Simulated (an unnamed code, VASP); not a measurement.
# HfSeS in two plane-wave programs

One calculation is typed for both programs; each brings its own data sets. How far apart do they land? The cell is taken from a series of runs on this material, whose earlier steps may have relaxed, scaled, displaced or heated it; both programs get it as it stands.

Calculated with the unnamed code; plane waves, with VASP 6.6.1 beside it; PBEsol with D4.

## (1) The starting structure

It takes space group P3m1 (No. 156, trigonal). Conventional cell: a = 3.625 Å, b = 3.625 Å, c = 5.874 Å, α = 90.00°, β = 90.00°, γ = 120.00°. Hf has 3 S at 2.52 Å and 3 Se at 2.65 Å nearest. Se has 3 Hf at 2.65 Å nearest. Nearest to S lie 3 Hf at 2.52 Å. Farther neighbours and most contacts between anions are not listed.

## (2) VASP: zone-centre phonons, PBEsol with D4

Second derivatives magnify differences that forces hide, and they need a tight electronic threshold.

Lines of VASP's logs that name or quote its potential files are left out.

INCAR reads:

```
SYSTEM = HfSeS
PREC = Accurate
ENCUT = 500
EDIFF = 1E-08
NELM = 120
ISMEAR = -1
SIGMA = 0.1
LREAL = .FALSE.
ALGO = Normal
GGA = PS
IVDW = 13
NELECT = 21.97
NBANDS = 16
LASPH = .TRUE.
LORBIT = 11
LWAVE = .FALSE.
LCHARG = .FALSE.
ISIF = 2
IBRION = 6
NFREE = 2
POTIM = 0.015
NSW = 1
GGA_COMPAT = .FALSE.
KPAR = 2
```

POSCAR reads:

```
HfSeS
1.0
    3.6245334484     -0.0000002826      0.0000000000
   -1.8122664794      3.1389381845      0.0000000000
    0.0000000000      0.0000000000      5.8735382465
Hf Se S
1 1 1
Direct
    0.0000000000      0.0000000000      0.9872428837
    0.3333333333      0.6666666667      0.2646622932
    0.6666666667      0.3333333333      0.7480948231
```

KPOINTS reads:

```
Automatic mesh
0
Gamma
12 12 6
0 0 0
```

PAW data sets: Hf_pv, Se and S (PBE family, release 64).

The run is started by

```
> mpirun -np 2 vasp_std
```

Numbers of over 12 decimals in the logs are rounded to 6 here.

The program printed:

```text
[banner, memory and clock lines left out]
running    2 mpi-ranks, on    1 nodes
 distrk:  each k-point on    1 cores,    2 groups
 distr:  one band on    1 cores,    1 groups

 POSCAR found type information on POSCAR HfSeS
 POSCAR found :  3 types and       3 ions
|                                                                             |
|               ----> ADVICE to this user running VASP <----                  |
|                                                                             |
|     You enforced a specific xc type in the INCAR file but a different       |
|     [... a line on the potential file left out ...]
|     I HOPE YOU KNOW WHAT YOU ARE DOING!                                     |
|                                                                             |

 LDA part: xc-table for (Slater+PW92), standard interpolation
 POSCAR, INCAR and KPOINTS ok, starting setup
 FFT: planning ... GRIDC
 FFT: planning ... GRID_SOFT
 FFT: planning ... GRID
 WAVECAR not read
 entering main loop
       N       E                     dE             d eps       ncg     rms          rms(c)
DAV:   1     0.849273497175E+02    0.84927E+02   -0.10201E+04  3208   0.112E+03
DAV:   2    -0.200203326464E+02   -0.10495E+03   -0.10279E+03  4256   0.240E+02
DAV:   3    -0.245750870390E+02   -0.45548E+01   -0.45402E+01  4464   0.447E+01
DAV:   4    -0.246197967753E+02   -0.44710E-01   -0.44699E-01  4248   0.515E+00
DAV:   5    -0.246206504187E+02   -0.85364E-03   -0.85356E-03  4560   0.645E-01BRMIX: very serious problems
 the old and the new charge density differ
 old charge density:    22.00000 new   21.97000
BRMIX: very serious problems
 the old and the new charge density differ
 old charge density:    22.00000 new   21.97000
    0.508E+01
DAV:   6    -0.233549259921E+02    0.12657E+01   -0.39374E+00  4056   0.964E+00    0.367E+01
DAV:   7    -0.232899438735E+02    0.64982E-01   -0.14559E+00  4360   0.727E+00    0.325E+00
DAV:   8    -0.232445312779E+02    0.45413E-01   -0.18780E-01  4056   0.274E+00    0.169E+00
DAV:   9    -0.232407419534E+02    0.37893E-02   -0.29003E-02  4600   0.102E+00    0.560E-01
DAV:  10    -0.232408840133E+02   -0.14206E-03   -0.23973E-03  4064   0.291E-01    0.244E-01
DAV:  11    -0.232409283219E+02   -0.44309E-04   -0.19580E-04  4496   0.913E-02    0.246E-01
DAV:  12    -0.232409021127E+02    0.26209E-04   -0.85024E-05  4056   0.519E-02    0.449E-02
DAV:  13    -0.232409022952E+02   -0.18247E-06   -0.72876E-06  4576   0.168E-02    0.906E-03
DAV:  14    -0.232409022453E+02    0.49870E-07   -0.36630E-07  4400   0.416E-03    0.312E-03
DAV:  15    -0.232409022664E+02   -0.21085E-07   -0.30677E-08  4440   0.117E-03    0.178E-03
DAV:  16    -0.232409022703E+02   -0.38776E-08   -0.56738E-09  2648   0.455E-04
   1 F= -.23765965E+02 E0= -.23762312E+02  d E =-.730603E-02
[... from here on, the cycles between the ionic steps are left out ...]
   2 F= -.23765504E+02 E0= -.23761849E+02  d E =-.730931E-02
   3 F= -.23765504E+02 E0= -.23761849E+02  d E =-.730931E-02
   5 F= -.23764869E+02 E0= -.23761237E+02  d E =-.726400E-02
   6 F= -.23765523E+02 E0= -.23761869E+02  d E =-.730734E-02
   7 F= -.23765523E+02 E0= -.23761869E+02  d E =-.730736E-02
   8 F= -.23764817E+02 E0= -.23761162E+02  d E =-.731097E-02
   9 F= -.23764781E+02 E0= -.23761129E+02  d E =-.730357E-02
  10 F= -.23765371E+02 E0= -.23761718E+02  d E =-.730778E-02
  11 F= -.23765371E+02 E0= -.23761718E+02  d E =-.730777E-02
  12 F= -.23765511E+02 E0= -.23761870E+02  d E =-.728150E-02
 Finite differences progress:
  Degree of freedom:   6/  6
  Displacement:        1/  2
  Total:              11/ 12
 bond charge predicted
       N       E                     dE             d eps       ncg     rms          rms(c)
DAV:   1    -0.232362757834E+02    0.41677E-02   -0.99172E-01  3200   0.476E+00    0.967E-01
DAV:   2    -0.232393887901E+02   -0.31130E-02   -0.40194E-02  4528   0.120E+00    0.482E-01
DAV:   3    -0.232392333128E+02    0.15548E-03   -0.79591E-04  3896   0.178E-01    0.219E-01
DAV:   4    -0.232392076020E+02    0.25711E-04   -0.19356E-04  4512   0.723E-02    0.692E-02
DAV:   5    -0.232392069358E+02    0.66623E-06   -0.13006E-05  4152   0.227E-02    0.209E-02
DAV:   6    -0.232392058227E+02    0.11131E-05   -0.23104E-06  4384   0.876E-03    0.135E-02
DAV:   7    -0.232392056169E+02    0.20581E-06   -0.17308E-06  4152   0.652E-03    0.353E-03
DAV:   8    -0.232392055961E+02    0.20838E-07   -0.23361E-07  4096   0.279E-03    0.122E-03
DAV:   9    -0.232392056085E+02   -0.12394E-07   -0.11300E-08  2608   0.736E-04    0.600E-04
DAV:  10    -0.232392056148E+02   -0.63451E-08   -0.31446E-09  1968   0.350E-04
  13 F= -.23764263E+02 E0= -.23760601E+02  d E =-.732326E-02
 Finite differences progress:
  Degree of freedom:   6/  6
  Displacement:        2/  2
  Total:              12/ 12
```

Parts of OUTCAR (step 2):

```text
NELECT = 21.97

 ion  position               nearest neighbor table
   1  0.000  0.000  0.987-   3 2.52   3 2.52   3 2.52   2 2.65   2 2.65   2 2.65
   2  0.333  0.667  0.265-   1 2.65   1 2.65   1 2.65
   3  0.667  0.333  0.748-   1 2.52   1 2.52   1 2.52

  LATTYP: Found a hexagonal cell.
 ALAT       =     3.6245334484
 C/A-ratio  =     1.6204949768

 Subroutine GETGRP returns: Found  6 space group operations
 (whereof  6 operations were pure point group operations)

The static configuration has the point symmetry C_3v.

 Found    100 irreducible k-points:

   k-points           NKPTS =    100   k-points in BZ     NKDIM =    100   number of bands    NBANDS=     16

   dimension x,y,z NGX =    28 NGY =   28 NGZ =   48
   dimension x,y,z NGXF=    56 NGYF=   56 NGZF=   96

   ENCUT  =  500.0 eV  36.75 Ry    6.06 a.u.   6.61  6.61 10.71*2*pi/ulx,y,z

 k-points in reciprocal lattice and weights: Automatic mesh
   0.00000000  0.00000000  0.00000000       0.001
   0.08333333  0.00000000  0.00000000       0.007
   0.16666667 -0.00000000  0.00000000       0.007
   0.25000000  0.00000000  0.00000000       0.007
   0.33333333  0.00000000  0.00000000       0.007
   0.41666667  0.00000000  0.00000000       0.007
   0.50000000  0.00000000  0.00000000       0.003
   0.08333333  0.08333333  0.00000000       0.007
   0.16666667  0.08333333  0.00000000       0.014
[...]
0.33333333  0.25000000  0.50000000       0.014
   0.33333333  0.33333333  0.50000000       0.002

 average (electrostatic) potential at core
       1 -38.6119       2 -53.5368       3 -87.2790

 E-fermi :   3.8066

 k-point     1 :       0.0000    0.0000    0.0000
  band No.  band energies     occupation
    ...
      7       0.8983      2.00000
      8       0.8984      2.00000
      9       3.7925      1.07079
     10       3.8870      0.61860
     11       3.8870      0.61860
     12       5.4015      0.00000
     13       5.4015      0.00000
     14       5.7357      0.00000
     15       8.5470      0.00000
     16       8.6682      0.00000

 k-point     2 :       0.0833    0.0000    0.0000
  band No.  band energies     occupation
    ...
      7       0.7734      2.00000
      8       0.9343      2.00000
      9       3.2202      1.99434
     10       3.6247      1.72089
     11       3.7694      1.18397
     12       5.4044      0.00000
     13       5.6827      0.00000
     14       5.9077      0.00000
     15       8.3300      0.00000
     16       8.6725      0.00000

 k-point     3 :       0.1667   -0.0000    0.0000
  band No.  band energies     occupation
    ...
      7       0.4995      2.00000
      8       1.0212      2.00000
      9       2.0257      2.00000
     10       3.1660      1.99670
     11       3.5372      1.87337
     12       5.1789      0.00000
     13       6.1767      0.00000
     14       6.2605      0.00000
     15       8.4462      0.00000
     16       8.7780      0.00000

  DFT-D4 for vdW energy calculation

  Edisp (eV):   -0.52506

  Total      -0.58123    -0.58123    -0.63156    -0.00000     0.00000     0.00000
  in kB     -13.93556   -13.93556   -15.14217    -0.00000     0.00000     0.00000
  external pressure =      -14.34 kB  Pullay stress =        0.00 kB

  energy-cutoff  :      500.00
  volume of cell :       66.82
      direct lattice vectors                 reciprocal lattice vectors
     3.624533448 -0.000000283  0.000000000     0.275897590  0.159289519  0.000000000
    -1.812266479  3.138938185  0.000000000     0.000000025  0.318579082  0.000000000
     0.000000000  0.000000000  5.873538246     0.000000000  0.000000000  0.170255127

 POSITION                                       TOTAL-FORCE (eV/Angst)
 -----------------------------------------------------------------------------------
      0.00000      0.00000      5.79861        -0.000000      0.000000     -0.152110
      0.00000      2.09263      1.55450         0.000000     -0.000000     -0.032615
      1.81227      1.04631      4.37896         0.000000      0.000000      0.184726
 -----------------------------------------------------------------------------------
    total drift:                                0.000000      0.000000      0.000174

  FREE ENERGIE OF THE ION-ELECTRON SYSTEM (eV)
  ---------------------------------------------------
  free  energy   TOTEN  =       -23.7642629403 eV

  energy  without entropy=      -23.7569396766  energy(sigma->0) =      -23.76060131

 Eigenvectors and eigenvalues of the dynamical matrix
 ----------------------------------------------------

   1 f  =    9.093314 THz    57.134974 2PiTHz  303.320289 cm-1    37.606906 meV
             X         Y         Z           dx          dy          dz
      0.000000  0.000000  5.798609     0.000000    0.000000   -0.334782
      0.000000  2.092625  1.554504     0.000000    0.000000   -0.094146
      1.812267  1.046313  4.393964    -0.000000   -0.000000    0.937581

   2 f  =    6.795581 THz    42.697894 2PiTHz  226.676181 cm-1    28.104252 meV
             X         Y         Z           dx          dy          dz
      0.000000  0.000000  5.798609     0.106032    0.144347   -0.000000
      0.000000  2.092625  1.554504     0.191150    0.260223    0.000000
      1.812267  1.046313  4.393964    -0.550175   -0.748982   -0.000000

   3 f  =    6.795581 THz    42.697894 2PiTHz  226.676181 cm-1    28.104252 meV
             X         Y         Z           dx          dy          dz
      0.000000  0.000000  5.798609    -0.144347    0.106032    0.000000
      0.000000  2.092625  1.554504    -0.260223    0.191150   -0.000000
      1.812267  1.046313  4.393964     0.748982   -0.550175    0.000000

   4 f  =    6.606476 THz    41.509715 2PiTHz  220.368332 cm-1    27.322179 meV
             X         Y         Z           dx          dy          dz
      0.000000  0.000000  5.798609    -0.000000   -0.000000   -0.521075
      0.000000  2.092625  1.554504    -0.000000   -0.000000    0.847519
      1.812267  1.046313  4.393964     0.000000    0.000000   -0.100957

   5 f  =    3.426487 THz    21.529255 2PiTHz  114.295318 cm-1    14.170807 meV
             X         Y         Z           dx          dy          dz
      0.000000  0.000000  5.798609    -0.351006   -0.477843   -0.000000
      0.000000  2.092625  1.554504     0.467229    0.636064    0.000000
      1.812267  1.046313  4.393964     0.094685    0.128899    0.000000

   6 f  =    3.426487 THz    21.529255 2PiTHz  114.295318 cm-1    14.170807 meV
             X         Y         Z           dx          dy          dz
      0.000000  0.000000  5.798609     0.477843   -0.351006    0.000000
      0.000000  2.092625  1.554504    -0.636064    0.467229    0.000000
      1.812267  1.046313  4.393964    -0.128899    0.094685    0.000000

   7 f/i=    0.000559 THz     0.003511 2PiTHz    0.018638 cm-1     0.002311 meV
             X         Y         Z           dx          dy          dz
      0.000000  0.000000  5.798609     0.752741    0.223075   -0.000000
      0.000000  2.092625  1.554504     0.500835    0.148422   -0.000000
      1.812267  1.046313  4.393964     0.319079    0.094559   -0.000000

   8 f/i=    0.000559 THz     0.003511 2PiTHz    0.018638 cm-1     0.002311 meV
             X         Y         Z           dx          dy          dz
      0.000000  0.000000  5.798609     0.223075   -0.752741   -0.000000
      0.000000  2.092625  1.554504     0.148422   -0.500835   -0.000000
      1.812267  1.046313  4.393964     0.094559   -0.319079   -0.000000

   9 f/i=    0.000878 THz     0.005516 2PiTHz    0.029285 cm-1     0.003631 meV
             X         Y         Z           dx          dy          dz
      0.000000  0.000000  5.798609    -0.000000    0.000000   -0.785113
      0.000000  2.092625  1.554504    -0.000000    0.000000   -0.522349
      1.812267  1.046313  4.393964    -0.000000    0.000000   -0.332791

 ELASTIC MODULI CONTR FROM IONIC RELAXATION (kBar)
 Direction    XX          YY          ZZ          XY          YZ          ZX
 --------------------------------------------------------------------------------
 XX        -472.3343   -286.0081   -622.2948     -0.0000    253.6101      0.0001
 YY        -286.0081   -472.3343   -622.2948     -0.0000   -253.6101     -0.0001
 ZZ        -622.2948   -622.2948  -1026.8382     -0.0000      0.0000     -0.0000
 XY          -0.0000     -0.0000     -0.0000    -93.1631     -0.0001    253.6099
 YZ         253.6101   -253.6101      0.0000     -0.0001   -698.5232     -0.0000
 ZX           0.0001     -0.0001     -0.0000    253.6099     -0.0000   -698.5219
 --------------------------------------------------------------------------------

 total charge
# of ion       s       p       d       tot
------------------------------------------
    1        0.313   6.522   1.491   8.326
    2        1.466   2.396   0.035   3.898
    3        1.338   2.400   0.000   3.738
--------------------------------------------------
tot          3.117  11.319   1.526  15.962

[... 3 further parts left out ...]
```

The cell is charged against a uniform background.

Levels, forces or a CONTCAR printed for this step are those of its last displaced cell, not of the structure at rest.

(Part 1 of 2 ends here.)

[Lines on the potential files, build, host, timing and source positions are cut from VASP's logs without a mark.]

[Logs are printed without paths, hosts, clocks, repeated set-up lines and the standing remarks that a program may print on its own settings, such as how far it seeks lower states.]

[Hosts, paths, dates, database ids (printed as entryN), source tags and the programs' standing remarks are cut or masked in the printed files.]

[VASP runs that did not converge can be left out without a line of their own.]
